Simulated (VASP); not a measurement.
# Ba8Zn4F23 (a cell with a defect) in VASP: notebook, part 2 of 2

VASP 6.6.1. The steps go on from the part before.

## 3. Single point, LDA

Input file INCAR:

```
PREC     = Accurate       # precision mode
ENCUT    = 520            # plane-wave cutoff, eV
EDIFF    = 1E-7           # SCF threshold, eV
ISMEAR   = 0              # smearing method
SIGMA    = 0.01           # smearing width, eV
LREAL    = Auto         
LASPH    = True           # aspherical terms in the spheres
NELM     = 80             # most SCF steps
ALGO     = Normal         # electronic algorithm
ISIF     = 2              # what is computed and relaxed
LWAVE    = False          # write WAVECAR
LCHARG   = False          # write CHGCAR
GGA      = CA             # functional
NBANDS   = 168            # bands
NELECT   = 288.0
```

Input file KPOINTS:

```
Automatic mesh
0
Gamma
  1 1 1
  0.25 0.25 0.25
```

Input file POSCAR:

```
Ba8Zn4F23
1.0
    0.0000000000     -8.0738853000      0.0000000000
    8.0738853000      0.0000000000      0.0000000000
   -2.0184713300      2.0184713300      7.7571255300
Ba Zn F
8 4 23
Direct
    0.4182683676      0.4263538181      0.7040896759
    0.0783304071      0.0771574897      0.3019982068
    0.4169057323      0.9209412553      0.6917457993
    0.0862687136      0.5734952289      0.2966089682
    0.9349698113      0.4299835688      0.6949779244
    0.5736353220      0.0823044630      0.3140524142
    0.9266838863      0.9219296696      0.6922299993
    0.5704156621      0.5728458427      0.3021012089
    0.2534095823      0.2474529706     -0.0007525984
    0.2541863923      0.7532559048      0.0006033163
    0.7564620699      0.2643391511      0.0001892454
    0.7557965408      0.7369448982     -0.0010376266
    0.3159001306      0.3130586238      0.2433695307
    0.1891957851      0.1876621988      0.7559364583
    0.3179067142      0.0008597281      0.0021290103
    0.1274645854      0.3780827109      0.4953146607
    0.3742332759      0.1285110584      0.5065231940
    0.0001418494      0.1962089152      0.0025921973
    0.3135782000      0.8094535873      0.2442092748
    0.1885911344      0.6904472853      0.7558369369
    0.2043522361      0.4992858290     -0.0035861222
    0.1214157045      0.8692716345      0.4899829177
    0.3773635568      0.6228702647      0.5018828153
    0.0007208262      0.8043746755      0.0000172744
    0.8021774819      0.2800169800      0.2346949257
    0.6865702917      0.1498268480      0.7697730270
    0.6900081319     -0.2766336657     -0.2347739498
    0.6287161324      0.3818841641      0.5185909374
    0.8785911418      0.1322673118      0.5070416851
    0.5074435395      0.3035906312     -0.0004112348
    0.8015431426      0.8510542497      0.2292197017
    0.8132726672      0.5002009668     -0.0023521600
    0.6254782521      0.8715774877      0.4951438500
    0.8733014176      0.6194686068      0.4834259785
    0.5067888577      0.6967427576     -0.0015392300
```

Potentials or basis: VASP PAW LDA potentials, release 64 (Ba_sv, Zn, F).

The run is started by

```bash
$ cat potpaw_LDA.64/Ba_sv/POTCAR potpaw_LDA.64/Zn/POTCAR potpaw_LDA.64/F/POTCAR > POTCAR
$ mpirun -np 1 vasp_std > vasp.out
```

OUTCAR:

```text
PREC = Accurate
   ENCUT = 520
   EDIFF = 1E-7
   ISMEAR = 0
   LREAL = Auto
   LASPH = True
   NELM = 80
   ISIF = 2
   GGA = CA
   NELECT = 288.0

 ion  position               nearest neighbor table
   1  0.418  0.426  0.704-  16 2.52  28 2.52  17 2.52  23 2.54  35 2.78  30 2.79  14 2.85  20 2.85
                            27 3.11  26 3.16  21 3.24   9 3.62  10 3.63  12 3.66  11 3.67   5 3.88
   2  0.078  0.077  0.302-  22 2.52  16 2.53  17 2.53  29 2.58  31 2.74  25 2.79  18 2.80  24 2.83
                            19 2.91  13 2.91   9 3.68  10 3.69  11 3.73  12 3.75   6 3.98   4 4.02
   3  0.417  0.921  0.692-  17 2.50  23 2.50  22 2.52  33 2.58  26 2.70  27 2.76  15 2.80  20 2.85
                            14 2.87  10 3.66   9 3.68  12 3.82  11 3.85   7 3.96   1 4.02   1 4.06
   4  0.086  0.573  0.297-  22 2.50  23 2.51  16 2.51  34 2.55  21 2.80  32 2.82  19 2.82  13 2.83
                            25 3.16  31 3.26  11 3.63   9 3.64  10 3.64  12 3.65   8 3.90   2 4.02
   5  0.935  0.430  0.695-  29 2.50  16 2.50  28 2.52  34 2.55  20 2.80  21 2.81  32 2.84  14 2.88
                            27 3.12  26 3.29  12 3.64  10 3.67  11 3.70   9 3.71   1 3.88   7 3.98
   6  0.574  0.082  0.314-  17 2.49  33 2.50  29 2.56  28 2.56  31 2.71  25 2.74  15 2.81  13 2.84
                            19 2.90   9 3.69  10 3.71  11 3.85  12 3.88   2 3.98   8 3.99   8 4.09
[... 430 lines left out ...]
 [bands above 156 left out]

------------------------ aborting loop because EDIFF is reached ----------------------------------------

  FORCE on cell =-STRESS in cart. coord.  units (eV):
  Direction    XX          YY          ZZ          XY          YZ          ZX
  --------------------------------------------------------------------------------------
  -------------------------------------------------------------------------------------
  Total        0.9973945      1.3481817      6.1122257      0.1066595      0.0848931      0.1203988
  in kB        3.1601783      4.2716241     19.3661814      0.3379437      0.2689783      0.3814755
  external PRESSURE =       8.9326612 kB  Pullay stress =       0.0000000 kB

 VOLUME and BASIS-vectors are now :
 -----------------------------------------------------------------------------
  energy-cutoff  :      520.00
  volume of cell :      505.67
      direct lattice vectors                 reciprocal lattice vectors
     0.000000000 -8.073885300  0.000000000     0.000000000 -0.123856107  0.032228433
     8.073885300  0.000000000  0.000000000     0.123856107  0.000000000  0.032228433
    -2.018471330  2.018471330  7.757125530     0.000000000  0.000000000  0.128913732

 POSITION                                       TOTAL-FORCE (eV/Angst)
 -----------------------------------------------------------------------------------
      2.02115     -1.95587      5.46171         0.003385     -0.017585      0.196798
      0.01339     -0.02286      2.34264         0.010292     -0.016392     -0.174864
      6.03930     -1.96978      5.36596        -0.007024      0.005742      0.215657
      4.03164     -0.09783      2.30083        -0.003328      0.043169     -0.225465
      2.06884     -6.14605      5.39103         0.026992      0.038111      0.224725
      0.03061     -3.99756      2.43614         0.032142      0.000919     -0.215862
[... 27 lines left out ...]
      4.02574     -6.07515      3.75000         0.008324     -0.008909      0.013630
      3.61006     -2.07639      7.74519         0.023487      0.012948      0.010081
 -----------------------------------------------------------------------------------
    total drift:                               -0.017669     -0.001473     -0.002830

  FREE ENERGIE OF THE ION-ELECTRON SYSTEM (eV)
  ---------------------------------------------------
  free  energy   TOTEN  =      -199.2183347185 eV

  energy  without entropy=     -199.2183347185  energy(sigma->0) =     -199.21833472
```

OSZICAR:

```text
N       E                     dE             d eps       ncg     rms          rms(c)
DAV:   1     0.385072509889E+04    0.38507E+04   -0.13882E+05   336   0.185E+03
DAV:   2     0.332541665446E+03   -0.35182E+04   -0.33654E+04   376   0.516E+02
DAV:   3    -0.182395065595E+03   -0.51494E+03   -0.50681E+03   360   0.208E+02
[... 13 lines left out ...]
DAV:  17    -0.199218353328E+03   -0.50152E-05   -0.15863E-04   504   0.177E-01    0.336E-02
DAV:  18    -0.199218335871E+03    0.17456E-04   -0.10622E-04   464   0.445E-02    0.110E-02
DAV:  19    -0.199218334630E+03    0.12416E-05   -0.80076E-06   488   0.262E-02    0.543E-03
DAV:  20    -0.199218334715E+03   -0.85529E-07   -0.52611E-06   440   0.879E-03    0.230E-03
DAV:  21    -0.199218334719E+03   -0.31505E-08   -0.76613E-07   336   0.359E-03
   1 F= -.19921833E+03 E0= -.19921833E+03  d E =-.130459E-22
```

Run time: 2.7 min. Hardware: 1 thread of Intel Xeon Platinum 8559C (Emerald Rapids), shared host; peak memory 0.41 GiB.

What came out:

```yaml
Free_energy: -199.2183 eV
Largest_force: 0.230 eV/Å
```

Forces in eV/Å, atoms in the order of the input:
```
Ba   0.003 -0.018  0.197
Ba   0.010 -0.016 -0.175
Ba  -0.007  0.006  0.216
Ba  -0.003  0.043 -0.225
Ba   0.027  0.038  0.225
Ba   0.032  0.001 -0.216
Ba  -0.029 -0.020  0.182
Ba  -0.025 -0.025 -0.209
Zn  -0.002  0.002  0.004
Zn   0.002  0.002 -0.006
Zn   0.004 -0.001  0.001
Zn  -0.006  0.001  0.001
F   -0.006  0.008  0.091
F    0.001  0.004 -0.100
F    0.002  0.007  0.005
F   -0.004 -0.017 -0.016
F    0.005  0.020  0.002
F    0.006 -0.017 -0.010
F    0.009 -0.001  0.099
F    0.005 -0.002 -0.087
F   -0.002 -0.015 -0.002
F    0.004  0.008  0.003
F   -0.016 -0.011  0.017
F   -0.001 -0.012  0.000
F    0.009 -0.002  0.113
F    0.011  0.000 -0.113
F   -0.011  0.007 -0.116
F    0.007  0.007 -0.018
F   -0.006 -0.013 -0.033
F   -0.025  0.010  0.002
F   -0.016  0.005  0.115
F   -0.002 -0.005 -0.005
F   -0.007 -0.001  0.033
F    0.008 -0.009  0.014
F    0.023  0.013  0.010
```

Caveat: the k points lie up to 0.81 Å⁻¹ apart; the cell carries a net charge on a neutralising background, which shifts energy and pressure; the cell is charged against a uniform background, so pressure and absolute levels hang on convention.
